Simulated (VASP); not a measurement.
# CaGe2Au2 (I4/mmm) in VASP: single point with r2SCAN

Aim: the single point of CaGe2Au2 with r2SCAN.

Everything below comes from runs of VASP 6.6.1. Logs are shortened: lines on timing, memory, paths and dates and some standing lists are left out, and cuts for length are marked.

## Step 1: The cell of the first run

Symmetry: I4/mmm, No. 139, tetragonal system. The conventional cell has a = 4.438 Å, b = 4.438 Å, c = 10.367 Å, α = 90.00°, β = 90.00°, γ = 90.00°. Ca (site symmetry 4/mmm) has 10 Ge at 3.36 to 3.97 Å and 8 Au at 3.41 Å and 4 Ca at 4.44 Å within 4.5 Å. Ge (site symmetry 4mm) has 1 Ge at 2.42 Å and 4 Au at 2.61 Å within 3.2 Å. Au (site symmetry -4m2) has 4 Ge at 2.61 Å and 4 Au at 3.14 Å and 4 Ca at 3.41 Å within 3.5 Å.

## Step 2: Single point, r2SCAN

POSCAR

```
CaGe2Au2
1.0
   -2.2190532987      2.2190532987      5.1837374737
    2.2190532987     -2.2190532987      5.1837374737
    2.2190532987      2.2190532987     -5.1837374737
Ca Ge Au
1 2 2
Direct
    0.0000000000      0.0000000000      0.0000000000
    0.3832203890      0.3832203890      0.0000000000
    0.6167796110      0.6167796110      0.0000000000
    0.7500000000      0.2500000000      0.5000000000
    0.2500000000      0.7500000000      0.5000000000
```

INCAR.step1

```
SYSTEM = CaGe2Au2
PREC = Accurate
ENCUT = 520
ISMEAR = 0
SIGMA = 0.1
LREAL = .False.
LASPH = .True.
NELM = 80
NBANDS = 38
GGA = PE
ALGO = Normal
EDIFF = 1E-4
LWAVE = .True.
LCHARG = .False.
```

INCAR.step2

```
SYSTEM = CaGe2Au2
PREC = Accurate
ENCUT = 520
EDIFF = 1E-6
ISMEAR = 0
SIGMA = 0.1
LREAL = .False.
LASPH = .True.
NELM = 80
ALGO = Normal
ISIF = 2
LWAVE = .False.
LCHARG = .False.
METAGGA = R2SCAN
LMIXTAU = .True.
NBANDS = 38
ISTART = 1
```

KPOINTS

```
regular mesh
0
Gamma
  6 6 6
  0 0 0
```

Potentials or basis: VASP PAW PBE potentials, release 64 (Ca_sv, Ge_d, Au).

Started as:

```bash
$ cat potpaw_PBE.64/Ca_sv/POTCAR potpaw_PBE.64/Ge_d/POTCAR potpaw_PBE.64/Au/POTCAR > POTCAR
$ cp INCAR.step1 INCAR
$ mpirun -np 1 vasp_std > vasp.out
$ cp INCAR.step2 INCAR
$ mpirun -np 1 vasp_std > vasp.out
```

OUTCAR:

```text
SYSTEM = CaGe2Au2
   PREC = Accurate
   ENCUT = 520
   EDIFF = 1E-6
   ISMEAR = 0
   LREAL = .False.
   LASPH = .True.
   NELM = 80
   ISIF = 2
   METAGGA = R2SCAN
   ISTART = 1

 ion  position               nearest neighbor table
   1  0.000  0.000  0.000-
   2  0.383  0.383  0.000-   3 2.42   4 2.61   5 2.61   5 2.61   4 2.61
   3  0.617  0.617  0.000-   2 2.42   4 2.61   5 2.61   4 2.61   5 2.61
   4  0.750  0.250  0.500-   2 2.61   3 2.61   2 2.61   3 2.61   5 3.14   5 3.14   5 3.14   5 3.14

   5  0.250  0.750  0.500-   2 2.61   3 2.61   2 2.61   3 2.61   4 3.14   4 3.14   4 3.14   4 3.14

  LATTYP: Found a body centered tetragonal cell.
 ALAT       =     4.4381065974
 C/A-ratio  =     2.3360130542

  Lattice vectors:

 A1 = (  -2.2190532987,   2.2190532987,   5.1837374737)
 A2 = (   2.2190532987,  -2.2190532987,   5.1837374737)
 A3 = (   2.2190532987,   2.2190532987,  -5.1837374737)

Analysis of symmetry for initial positions (statically):
=====================================================================
 Subroutine PRICEL returns:
 Original cell was already a primitive cell.

 Routine SETGRP: Setting up the symmetry group for a
 body centered tetragonal supercell.

 Subroutine GETGRP returns: Found 16 space group operations
 (whereof 16 operations were pure point group operations)
 out of a pool of 16 trial point group operations.

The static configuration has the point symmetry D_4h.

Analysis of symmetry for dynamics (positions and initial velocities):
=====================================================================
 Subroutine PRICEL returns:
 Original cell was already a primitive cell.

 Routine SETGRP: Setting up the symmetry group for a
 body centered tetragonal supercell.

 Subroutine GETGRP returns: Found 16 space group operations
 (whereof 16 operations were pure point group operations)
 out of a pool of 16 trial point group operations.

The dynamic configuration has the point symmetry D_4h.

 Subroutine INISYM returns: Found 16 space group operations
 (whereof 16 operations are pure point group operations),
 and found     1 'primitive' translations

----------------------------------------------------------------------------------------

                                     Primitive cell

  volume of cell :     102.1030

  direct lattice vectors                    reciprocal lattice vectors
    -2.219053299  2.219053299  5.183737474     0.000000000  0.225321312  0.096455502
     2.219053299 -2.219053299  5.183737474     0.225321312  0.000000000  0.096455502
     2.219053299  2.219053299 -5.183737474     0.225321312  0.225321312  0.000000000

  length of vectors
     6.059664123  6.059664123  6.059664123     0.245098669  0.245098669  0.318652455

  position of ions in fractional coordinates (direct lattice)
     0.000000000  0.000000000  0.000000000
     0.383220389  0.383220389  0.000000000
     0.616779611  0.616779611  0.000000000
     0.750000000  0.250000000  0.500000000
     0.250000000  0.750000000  0.500000000

  ion indices of the primitive-cell ions
   primitive index   ion index
                 1           1
                 2           2
                 3           3
                 4           4
                 5           5

----------------------------------------------------------------------------------------

 KPOINTS: regular mesh

Automatic generation of k-mesh.
 Grid dimensions read from file:
 generate k-points for:    6    6    6

 Generating k-lattice:

  Cartesian coordinates                     Fractional coordinates (reciprocal lattice)
     0.000000000  0.037553552  0.016075917     0.166666667 -0.000000000  0.000000000
     0.037553552  0.000000000  0.016075917    -0.000000000  0.166666667  0.000000000
     0.037553552  0.037553552  0.000000000     0.000000000  0.000000000  0.166666667

  Length of vectors
     0.040849778  0.040849778  0.053108742

  Shift w.r.t. Gamma in fractional coordinates (k-lattice)
     0.000000000  0.000000000  0.000000000

 Subroutine IBZKPT returns following result:
 ===========================================

 Found     30 irreducible k-points:

 Following reciprocal coordinates:
            Coordinates               Weight
  0.000000  0.000000  0.000000      1.000000
  0.166667  0.000000  0.000000      8.000000
  0.333333 -0.000000  0.000000      8.000000
  0.500000 -0.000000  0.000000      4.000000
  0.166667  0.166667  0.000000      8.000000
  0.333333  0.166667  0.000000     16.000000
[... 16 lines left out ...]
 -0.333333 -0.333333  0.166667      8.000000
 -0.166667 -0.333333  0.166667      8.000000
 [... further k-points ...]
   k-points           NKPTS =     30   k-points in BZ     NKDIM =     30   number of bands    NBANDS=     38
   number of dos      NEDOS =    301   number of ions     NIONS =      5
   total plane-waves  NPLWV = 110592
   dimension x,y,z NGX =    48 NGY =   48 NGZ =   48
   dimension x,y,z NGXF=    96 NGYF=   96 NGZF=   96
   ions per type =               1   2   2
   NGX,Y,Z   is equivalent  to a cutoff of  13.17, 13.17, 13.17 a.u.
   NGXF,Y,Z  is equivalent  to a cutoff of  26.34, 26.34, 26.34 a.u.
 SYSTEM =  CaGe2Au2
   PREC   = accura    normal or accurate (medium, high low for compatibility)
   ISTART =      1    job   : 0-new  1-cont  2-samecut
   ICHARG =      0    charge: 1-file 2-atom 10-const
   ISPIN  =      1    spin polarized calculation?
   LNONCOLLINEAR =      F non collinear calculations
   LSORBIT =      F    spin-orbit coupling
   LASPH  =      T    aspherical Exc in radial PAW
   ENCUT  =  520.0 eV  38.22 Ry    6.18 a.u.  11.27 11.27 11.27*2*pi/ulx,y,z
   NELM   =     80;   NELMIN=  2; NELMDL=  0     # of ELM steps
   EDIFF  = 0.1E-05   stopping-criterion for ELM
   LREAL  =      F    real-space projection
   EDIFFG = 0.1E-04   stopping-criterion for IOM
   NSW    =      0    number of steps for IOM
   IBRION =     -1    ionic relax: 0-MD 1-quasi-New 2-CG
   NFREE  =      0    steps in history (QN), initial steepest desc. (CG)
   ISIF   =      2    stress and relaxation
   ISYM   =      2    0-nonsym 1-usesym 2-fastsym
   POTIM  = 0.5000    time-step for ionic-motion
   TEBEG  =    0.0;   TEEND  =   0.0 temperature during run
   PSTRESS=    0.0 pullay stress
   NELECT =      60.0000    total number of electrons
   NUPDOWN=      -1.0000    fix difference up-down
   EMIN   =  10.00;   EMAX   =-10.00  energy-range for DOS
   EFERMI =   0.00;   METHOD = LEGACY
   ISMEAR =     0;   SIGMA  =   0.10  broadening in eV -4-tet -1-fermi 0-gaus
   EFERMI_NEDOS =   21; number of points for ismear=-14 and -15
   IALGO  =     38    algorithm
   IMIX   =      4    mixing-type and parameters
     AMIX     =   0.40;   BMIX     =  1.00
     AMIX_MAG =   1.60;   BMIX_MAG =  1.00
  volume/ion in A,a.u.               =      20.42       137.80
  Fermi-wavevector in a.u.,A,eV,Ry     =   1.371237  2.591262 25.582900  1.880290
  Thomas-Fermi vector in A             =   2.496952
   LORBIT       =      0    0 simple, 1 ext, 2 COOP (PROOUT), +10 PAW based schemes
   METAGGA = R2SCAN    functional components
   LHFCALC =     F    Hartree Fock is set to
   AEXX    =    0.0000 exact exchange contribution
   IVDW    =     0    specifies the selected vdW correction
   LEPSILON=     F    determine dielectric tensor
   LRPA    =     F    only Hartree local field effects (RPA)
 non-spin polarized calculation
 Gauss-broadening in eV      SIGMA  =   0.10
  energy-cutoff  :      520.00
  volume of cell :      102.10
 maximum number of plane-waves:      2780
 NGX is ok and might be reduce to    48
   NGX = 23   NGY = 23   NGZ = 23

 number of electron      60.0000000 magnetization

 Free energy of the ion-electron system (eV)
  ---------------------------------------------------
  ext. energy  EPLUGINS =         0.00000000
  ---------------------------------------------------
  free energy    TOTEN  =      -138.26057277 eV

  energy without entropy =     -138.25439742  energy(sigma->0) =     -138.25748509

 E-fermi :   6.5688     XC(G=0): -11.8266

 val. band max:        6.5308632840   @ k =   0.5000   0.5000   0.1667
 cond. band min:       6.6497629197   @ k =  -0.1667   0.1667   0.1667
 fundamental gap:      0.1188996358
 Fermi energy:         6.5687792275

 k-point     1 :       0.0000    0.0000    0.0000
  band No.  band energies     occupation
      1     -36.5817      2.00000
      2     -18.9119      2.00000
      3     -18.8147      2.00000
      4     -18.8147      2.00000
      5     -18.7426      2.00000
      6     -18.7315      2.00000
[... 30 lines left out ...]
     37      10.9213      0.00000
     38      11.6699      0.00000

 k-point     2 :       0.1667    0.0000    0.0000
  band No.  band energies     occupation
      1     -36.5815      2.00000
      2     -18.9119      2.00000
      3     -18.8154      2.00000
      4     -18.8147      2.00000
      5     -18.7427      2.00000
      6     -18.7309      2.00000
[... 30 lines left out ...]
     37      10.9459      0.00000
     38      11.4683      0.00000

 k-point     3 :       0.3333   -0.0000    0.0000
  band No.  band energies     occupation
      1     -36.5811      2.00000
      2     -18.9119      2.00000
      3     -18.8168      2.00000
      4     -18.8149      2.00000
      5     -18.7428      2.00000
      6     -18.7311      2.00000
[... 30 lines left out ...]
     37      11.2626      0.00000
     38      11.5651      0.00000

 k-point     4 :       0.5000   -0.0000    0.0000
  band No.  band energies     occupation
      1     -36.5809      2.00000
      2     -18.9119      2.00000
      3     -18.8175      2.00000
      4     -18.8150      2.00000
      5     -18.7428      2.00000
      6     -18.7313      2.00000
[... 30 lines left out ...]
     37      11.3779      0.00000
     38      11.9509      0.00000
[... 703 lines left out ...]
      4     -18.8152      2.00000
      5     -18.7435      2.00000
      6     -18.7304      2.00000
[... 30 lines left out ...]
     37      11.1255      0.00000
     38      11.4255      0.00000

 k-point    23 :      -0.3333   -0.3333    0.1667
  band No.  band energies     occupation
      1     -36.5813      2.00000
      2     -18.9121      2.00000
      3     -18.8166      2.00000
      4     -18.8156      2.00000
      5     -18.7440      2.00000
      6     -18.7294      2.00000
[... 30 lines left out ...]
     37      11.0468      0.00000
     38      11.3401      0.00000

 k-point    24 :      -0.1667   -0.3333    0.1667
  band No.  band energies     occupation
      1     -36.5815      2.00000
      2     -18.9121      2.00000
      3     -18.8158      2.00000
      4     -18.8152      2.00000
      5     -18.7439      2.00000
      6     -18.7298      2.00000
[... 30 lines left out ...]
     37      10.6432      0.00000
     38      10.9815      0.00000

 [... further k-points ...]
[... 5 lines left out ...]
  --------------------------------------------------------------------------------------
  -------------------------------------------------------------------------------------
  Total       -0.0427232     -0.0427232      0.0794527      0.0000000      0.0000000      0.0000000
  in kB       -0.6704034     -0.6704034      1.2467539      0.0000000      0.0000000      0.0000000
  external PRESSURE =      -0.0313510 kB  Pullay stress =       0.0000000 kB

 VOLUME and BASIS-vectors are now :
 -----------------------------------------------------------------------------
  energy-cutoff  :      520.00
  volume of cell :      102.10
      direct lattice vectors                 reciprocal lattice vectors
    -2.219053299  2.219053299  5.183737474     0.000000000  0.225321312  0.096455502
     2.219053299 -2.219053299  5.183737474     0.225321312  0.000000000  0.096455502
     2.219053299  2.219053299 -5.183737474     0.225321312  0.225321312  0.000000000

 POSITION                                       TOTAL-FORCE (eV/Angst)
 -----------------------------------------------------------------------------------
      0.00000      0.00000      0.00000         0.000000      0.000000     -0.000000
      0.00000      0.00000      3.97303        -0.000000     -0.000000     -0.045220
      0.00000      0.00000      6.39445        -0.000000     -0.000000      0.045220
      0.00000      2.21905      2.59187         0.000000      0.000000     -0.000000
      2.21905      0.00000      2.59187         0.000000      0.000000     -0.000000
 -----------------------------------------------------------------------------------
    total drift:                                0.000000     -0.000000      0.000000

  FREE ENERGIE OF THE ION-ELECTRON SYSTEM (eV)
  ---------------------------------------------------
  free  energy   TOTEN  =      -138.2605727676 eV

  energy  without entropy=     -138.2543974189  energy(sigma->0) =     -138.25748509
```

Wall time 11 min (1 thread of Intel Xeon Platinum 8488C (Sapphire Rapids), shared host); peak memory 0.43 GiB.

What came out:

```
Free energy            : -138.2606 eV
Pressure               : 0.0 GPa
Largest force          : 0.045 eV/Å
Band gap on the k mesh : zero (bands 30 and 31 overlap by 2.40 eV)
```

Forces in eV/Å, atoms in the order of the input:
```
Ca   0.000  0.000  0.000
Ge   0.000  0.000 -0.045
Ge   0.000  0.000  0.045
Au   0.000  0.000  0.000
Au   0.000  0.000  0.000
```

Caveat: the PAW data sets were made with another functional, which shifts forces and pressure a little; spin-orbit coupling is left out, which moves the levels of the heavy elements.
